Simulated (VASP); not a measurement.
# TbHg (Pm-3m) in VASP: settings compared

The runs below take TbHg through electric field gradients, with LDA, r2SCAN.

Everything below comes from runs of VASP 6.6.1. Logs are shortened: lines on timing, memory, paths and dates and some standing lists are left out, and cuts for length are marked.

## Step 1: The cell of the first run

It takes space group Pm-3m (No. 221, cubic). Conventional cell: a = 3.690 Å, b = 3.690 Å, c = 3.690 Å, α = 90.00°, β = 90.00°, γ = 90.00°. Within 4.2 Å of Tb (site symmetry m-3m) lie 8 Hg at 3.20 Å and 6 Tb at 3.69 Å. Hg (site symmetry m-3m) has 8 Tb at 3.20 Å and 6 Hg at 3.69 Å within 4.2 Å.

## Step 2: Electric field gradients, LDA, collinear spin, ferromagnetic start

The input, INCAR:

```
PREC = Accurate ; ENCUT = 520
EDIFF = 1E-8 ; ISMEAR = -1
SIGMA = 0.05 ; LREAL = False
LASPH = True ; NELM = 150
ALGO = Normal ; ISIF = 2
LWAVE = False ; LCHARG = False
ISPIN = 2 ; MAGMOM = 6 0
LORBIT = 11 ; LMAXMIX = 6
GGA = CA ; LEFG = True
NBANDS = 26
```

The input, KPOINTS:

```
regular mesh
0
Gamma
  9 9 9
```

The input, POSCAR:

```
TbHg
1.0
    3.6900000000      0.0000000000      0.0000000000
    0.0000000000      3.6900000000      0.0000000000
    0.0000000000      0.0000000000      3.6900000000
Tb Hg
1 1
Direct
    0.5000000000      0.5000000000      0.5000000000
    0.0000000000      0.0000000000      0.0000000000
```

Potentials or basis: VASP PAW PBE potentials, release 64 (Tb, Hg).

Started as:

```console
cat potpaw_PBE.64/Tb/POTCAR potpaw_PBE.64/Hg/POTCAR > POTCAR
mpirun -np 1 vasp_std > vasp.out
```

OUTCAR:

```text
PREC = Accurate
   ENCUT = 520
   EDIFF = 1E-8
   ISMEAR = -1
   LREAL = False
   LASPH = True
   NELM = 150
   ISIF = 2
   ISPIN = 2
   LORBIT = 11
   GGA = CA

 ion  position               nearest neighbor table
   1  0.500  0.500  0.500-   2 3.20   2 3.20   2 3.20   2 3.20   2 3.20   2 3.20   2 3.20   2 3.20

   2  0.000  0.000  0.000-   1 3.20   1 3.20   1 3.20   1 3.20   1 3.20   1 3.20   1 3.20   1 3.20

  LATTYP: Found a simple cubic cell.
 ALAT       =     3.6900000000

  Lattice vectors:

 A1 = (   3.6900000000,   0.0000000000,   0.0000000000)
 A2 = (   0.0000000000,   3.6900000000,   0.0000000000)
 A3 = (   0.0000000000,   0.0000000000,   3.6900000000)

Analysis of symmetry for initial positions (statically):
=====================================================================
 Subroutine PRICEL returns:
 Original cell was already a primitive cell.

 Routine SETGRP: Setting up the symmetry group for a
 simple cubic supercell.

 Subroutine GETGRP returns: Found 48 space group operations
 (whereof 48 operations were pure point group operations)
 out of a pool of 48 trial point group operations.

The static configuration has the point symmetry O_h .

Analysis of symmetry for dynamics (positions and initial velocities):
=====================================================================
 Subroutine PRICEL returns:
 Original cell was already a primitive cell.

 Routine SETGRP: Setting up the symmetry group for a
 simple cubic supercell.

 Subroutine GETGRP returns: Found 48 space group operations
 (whereof 48 operations were pure point group operations)
 out of a pool of 48 trial point group operations.

The dynamic configuration has the point symmetry O_h .

Analysis of structural, dynamic, and magnetic symmetry:
=====================================================================
 Subroutine PRICEL returns:
 Original cell was already a primitive cell.

 Routine SETGRP: Setting up the symmetry group for a
 simple cubic supercell.

 Subroutine GETGRP returns: Found 48 space group operations
 (whereof 48 operations were pure point group operations)
 out of a pool of 48 trial point group operations.

The overall configuration has the point symmetry O_h .

 Subroutine INISYM returns: Found 48 space group operations
 (whereof 48 operations are pure point group operations),
 and found     1 'primitive' translations

----------------------------------------------------------------------------------------

                                     Primitive cell

  volume of cell :      50.2434

  direct lattice vectors                    reciprocal lattice vectors
     3.690000000  0.000000000  0.000000000     0.271002710  0.000000000  0.000000000
     0.000000000  3.690000000  0.000000000     0.000000000  0.271002710  0.000000000
     0.000000000  0.000000000  3.690000000     0.000000000  0.000000000  0.271002710

  length of vectors
     3.690000000  3.690000000  3.690000000     0.271002710  0.271002710  0.271002710

  position of ions in fractional coordinates (direct lattice)
     0.500000000  0.500000000  0.500000000
     0.000000000  0.000000000  0.000000000

  ion indices of the primitive-cell ions
   primitive index   ion index
                 1           1
                 2           2

----------------------------------------------------------------------------------------

 KPOINTS: regular mesh

Automatic generation of k-mesh.
 Grid dimensions read from file:
 generate k-points for:    9    9    9

 Generating k-lattice:

  Cartesian coordinates                     Fractional coordinates (reciprocal lattice)
     0.030111412  0.000000000  0.000000000     0.111111111  0.000000000  0.000000000
     0.000000000  0.030111412  0.000000000     0.000000000  0.111111111  0.000000000
     0.000000000  0.000000000  0.030111412     0.000000000  0.000000000  0.111111111

  Length of vectors
     0.030111412  0.030111412  0.030111412

  Shift w.r.t. Gamma in fractional coordinates (k-lattice)
     0.000000000  0.000000000  0.000000000

 Subroutine IBZKPT returns following result:
 ===========================================

 Found     35 irreducible k-points:

 Following reciprocal coordinates:
            Coordinates               Weight
  0.000000  0.000000  0.000000      1.000000
  0.111111  0.000000  0.000000      6.000000
  0.222222  0.000000  0.000000      6.000000
  0.333333  0.000000  0.000000      6.000000
  0.444444  0.000000  0.000000      6.000000
  0.111111  0.111111  0.000000     12.000000
[... 16 lines left out ...]
  0.333333  0.333333  0.111111     24.000000
  0.444444  0.333333  0.111111     48.000000
 [... further k-points ...]
   k-points           NKPTS =     35   k-points in BZ     NKDIM =     35   number of bands    NBANDS=     26
   number of dos      NEDOS =    301   number of ions     NIONS =      2
   total plane-waves  NPLWV =  21952
   dimension x,y,z NGX =    28 NGY =   28 NGZ =   28
   dimension x,y,z NGXF=    56 NGYF=   56 NGZF=   56
   ions per type =               1   1
   NGX,Y,Z   is equivalent  to a cutoff of  12.61, 12.61, 12.61 a.u.
   NGXF,Y,Z  is equivalent  to a cutoff of  25.23, 25.23, 25.23 a.u.
 SYSTEM =  unknown system
   PREC   = accura    normal or accurate (medium, high low for compatibility)
   ISTART =      0    job   : 0-new  1-cont  2-samecut
   ICHARG =      2    charge: 1-file 2-atom 10-const
   ISPIN  =      2    spin polarized calculation?
   LNONCOLLINEAR =      F non collinear calculations
   LSORBIT =      F    spin-orbit coupling
   LASPH  =      T    aspherical Exc in radial PAW
   ENCUT  =  520.0 eV  38.22 Ry    6.18 a.u.   6.86  6.86  6.86*2*pi/ulx,y,z
   NELM   =    150;   NELMIN=  2; NELMDL= -5     # of ELM steps
   EDIFF  = 0.1E-07   stopping-criterion for ELM
   LREAL  =      F    real-space projection
   EDIFFG = 0.1E-06   stopping-criterion for IOM
   NSW    =      0    number of steps for IOM
   IBRION =     -1    ionic relax: 0-MD 1-quasi-New 2-CG
   NFREE  =      0    steps in history (QN), initial steepest desc. (CG)
   ISIF   =      2    stress and relaxation
   ISYM   =      2    0-nonsym 1-usesym 2-fastsym
   POTIM  = 0.5000    time-step for ionic-motion
   TEBEG  =    0.0;   TEEND  =   0.0 temperature during run
   PSTRESS=    0.0 pullay stress
   NELECT =      31.0000    total number of electrons
   NUPDOWN=      -1.0000    fix difference up-down
   EMIN   =  10.00;   EMAX   =-10.00  energy-range for DOS
   EFERMI =   0.00;   METHOD = LEGACY
   ISMEAR =    -1;   SIGMA  =   0.05  broadening in eV -4-tet -1-fermi 0-gaus
   EFERMI_NEDOS =   21; number of points for ismear=-14 and -15
   IALGO  =     38    algorithm
   IMIX   =      4    mixing-type and parameters
     AMIX     =   0.40;   BMIX     =  1.00
     AMIX_MAG =   1.60;   BMIX_MAG =  1.00
  volume/ion in A,a.u.               =      25.12       169.53
  Fermi-wavevector in a.u.,A,eV,Ry     =   1.393699  2.633709 26.427919  1.942397
  Thomas-Fermi vector in A             =   2.517320
   LORBIT       =     11    0 simple, 1 ext, 2 COOP (PROOUT), +10 PAW based schemes
   GGA     = CA    functional components
   LHFCALC =     F    Hartree Fock is set to
   AEXX    =    0.0000 exact exchange contribution
   IVDW    =     0    specifies the selected vdW correction
   LEPSILON=     F    determine dielectric tensor
   LRPA    =     F    only Hartree local field effects (RPA)
 spin polarized calculation
  energy-cutoff  :      520.00
  volume of cell :       50.24
 maximum number of plane-waves:      1369
 NGX is ok and might be reduce to    28
   NGX = 13   NGY = 13   NGZ = 13

 number of electron      31.0000013 magnetization       5.8199512

 Free energy of the ion-electron system (eV)
  ---------------------------------------------------
  ext. energy  EPLUGINS =         0.00000000
  ---------------------------------------------------
  free energy    TOTEN  =       -11.89637992 eV

  energy without entropy =      -11.77729947  energy(sigma->0) =      -11.83683969

 E-fermi :   3.4746     XC(G=0): -11.2308

 val. band max:        3.4729549955   @ k =   0.3333   0.2222   0.1111
 cond. band min:       3.4746094539   @ k =   0.1111   0.0000   0.0000
 fundamental gap:      0.0016544584
 Fermi energy:         3.4745529541

 spin component 1

 k-point     1 :       0.0000    0.0000    0.0000
  band No.  band energies     occupation
      1     -42.4209      1.00000
      2     -19.1371      1.00000
      3     -19.1371      1.00000
      4     -19.1371      1.00000
      5      -4.5998      1.00000
      6      -4.3264      1.00000
[... 18 lines left out ...]
     25       8.2218      0.00000
     26      11.0816      0.00000

 k-point     2 :       0.1111    0.0000    0.0000
  band No.  band energies     occupation
      1     -42.4192      1.00000
      2     -19.1764      1.00000
      3     -19.1345      1.00000
      4     -19.1345      1.00000
      5      -4.4199      1.00000
      6      -4.3100      1.00000
[... 18 lines left out ...]
     25       9.4132      0.00000
[... 608 lines left out ...]
     25      11.4786      0.00000
     26      12.5904      0.00000

 k-point    24 :       0.4444    0.3333    0.1111
  band No.  band energies     occupation
      1     -42.3948      1.00000
      2     -19.4049      1.00000
      3     -19.3306      1.00000
      4     -19.1263      1.00000
      5      -4.2232      1.00000
      6      -4.0804      1.00000
[... 18 lines left out ...]
     25      10.8483      0.00000
     26      12.6117      0.00000

 [... further k-points ...]

 spin component 2

 k-point     1 :       0.0000    0.0000    0.0000
  band No.  band energies     occupation
      1     -40.1123      1.00000
      2     -17.4320      1.00000
      3     -17.4320      1.00000
      4     -17.4320      1.00000
      5      -4.4554      1.00000
      6      -4.3093      1.00000
[... 18 lines left out ...]
     25       8.5683      0.00000
     26      11.4413      0.00000

 k-point     2 :       0.1111    0.0000    0.0000
  band No.  band energies     occupation
      1     -40.1102      1.00000
      2     -17.4806      1.00000
      3     -17.4290      1.00000
      4     -17.4290      1.00000
      5      -4.2930      1.00000
      6      -4.2880      1.00000
[... 18 lines left out ...]
     25       9.9302      0.00000
[... 608 lines left out ...]
     25      11.8860      0.00000
     26      13.1223      0.00000

 k-point    24 :       0.4444    0.3333    0.1111
  band No.  band energies     occupation
      1     -40.0802      1.00000
      2     -17.7551      1.00000
      3     -17.6649      1.00000
      4     -17.4183      1.00000
      5      -4.1923      1.00000
      6      -4.0603      1.00000
[... 18 lines left out ...]
     25      11.3960      0.00000
     26      13.0977      0.00000

 [... further k-points ...]
[... 5 lines left out ...]
  --------------------------------------------------------------------------------------
  -------------------------------------------------------------------------------------
  Total       -0.7178449     -0.7178449     -0.7178449      0.0000000      0.0000000     -0.0000000
  in kB      -22.8908606    -22.8908606    -22.8908606      0.0000000      0.0000000     -0.0000000
  external PRESSURE =     -22.8908606 kB  Pullay stress =       0.0000000 kB

 VOLUME and BASIS-vectors are now :
 -----------------------------------------------------------------------------
  energy-cutoff  :      520.00
  volume of cell :       50.24
      direct lattice vectors                 reciprocal lattice vectors
     3.690000000  0.000000000  0.000000000     0.271002710  0.000000000  0.000000000
     0.000000000  3.690000000  0.000000000     0.000000000  0.271002710  0.000000000
     0.000000000  0.000000000  3.690000000     0.000000000  0.000000000  0.271002710

 POSITION                                       TOTAL-FORCE (eV/Angst)
 -----------------------------------------------------------------------------------
      1.84500      1.84500      1.84500         0.000000      0.000000      0.000000
      0.00000      0.00000      0.00000         0.000000      0.000000      0.000000
 -----------------------------------------------------------------------------------
    total drift:                                0.000000      0.000000      0.000000

  FREE ENERGIE OF THE ION-ELECTRON SYSTEM (eV)
  ---------------------------------------------------
  free  energy   TOTEN  =       -11.8963799203 eV

  energy  without entropy=      -11.7772994669  energy(sigma->0) =      -11.83683969

 Electric field gradients (V/A^2)
---------------------------------------------------------------------
 ion       V_xx      V_yy      V_zz      V_xy      V_xz      V_yz
---------------------------------------------------------------------
   1       0.000     0.000    -0.000     0.000     0.000     0.000
   2       0.000     0.000     0.000    -0.000    -0.000     0.000
---------------------------------------------------------------------

 Electric field gradients after diagonalization (V/A^2)
 (convention: |V_zz| > |V_xx| > |V_yy|)
----------------------------------------------------------------------
 ion       V_xx      V_yy      V_zz     asymmetry (V_yy - V_xx)/ V_zz
----------------------------------------------------------------------
   1       0.000     0.000    -0.000       0.023
   2       0.000     0.000     0.000      -0.194
----------------------------------------------------------------------

           NMR quadrupolar parameters

 Cq : quadrupolar parameter    Cq=e*Q*V_zz/h
 eta: asymmetry parameters     (V_yy - V_xx)/ V_zz
 Q  : nuclear electric quadrupole moment in mb (millibarn)
----------------------------------------------------------------------
 ion       Cq(MHz)       eta       Q (mb)
----------------------------------------------------------------------
   1      -0.000       0.023       1.000
   2       0.000      -0.194       1.000
----------------------------------------------------------------------

 total charge

# of ion       s       p       d       f       tot
--------------------------------------------------
    1        2.054   5.613   0.426   8.201  16.294
    2        0.909   0.485   9.218   0.000  10.612
--------------------------------------------------
tot          2.964   6.097   9.644   8.201  26.906

 magnetization (x)

# of ion       s       p       d       f       tot
--------------------------------------------------
    1        0.000  -0.038   0.064   5.591   5.616
    2       -0.010   0.007   0.003   0.000  -0.000
--------------------------------------------------
tot         -0.010  -0.031   0.066   5.591   5.616
```

Run time: 3.2 min. Hardware: 1 thread of Intel Xeon Platinum 8259CL at 2.50GHz (Skylake/Cascade Lake), shared host; peak memory 0.22 GiB.

Results:

```
Free energy                                           : -11.8964 eV
Pressure                                              : -2.3 GPa
Net moment                                            : 5.82 μB per cell
Site moments                                          : Tb +5.62; Hg -0.00 μB
Largest electric field gradient by atom               : zero within the noise of the run
Valence electrons inside the program's atomic spheres : Tb 16.29; Hg 10.61
```

Caveat: the magnetic or orbital state may not be the lowest; the PAW data sets were made with another functional, which shifts forces and pressure a little; spin-orbit coupling is left out, which moves the levels of the heavy elements; semilocal functionals describe open f shells poorly, which spoils levels, moments and volumes. The state reached can hang on the start; a lower one may exist.

[end of part 1 of 2]
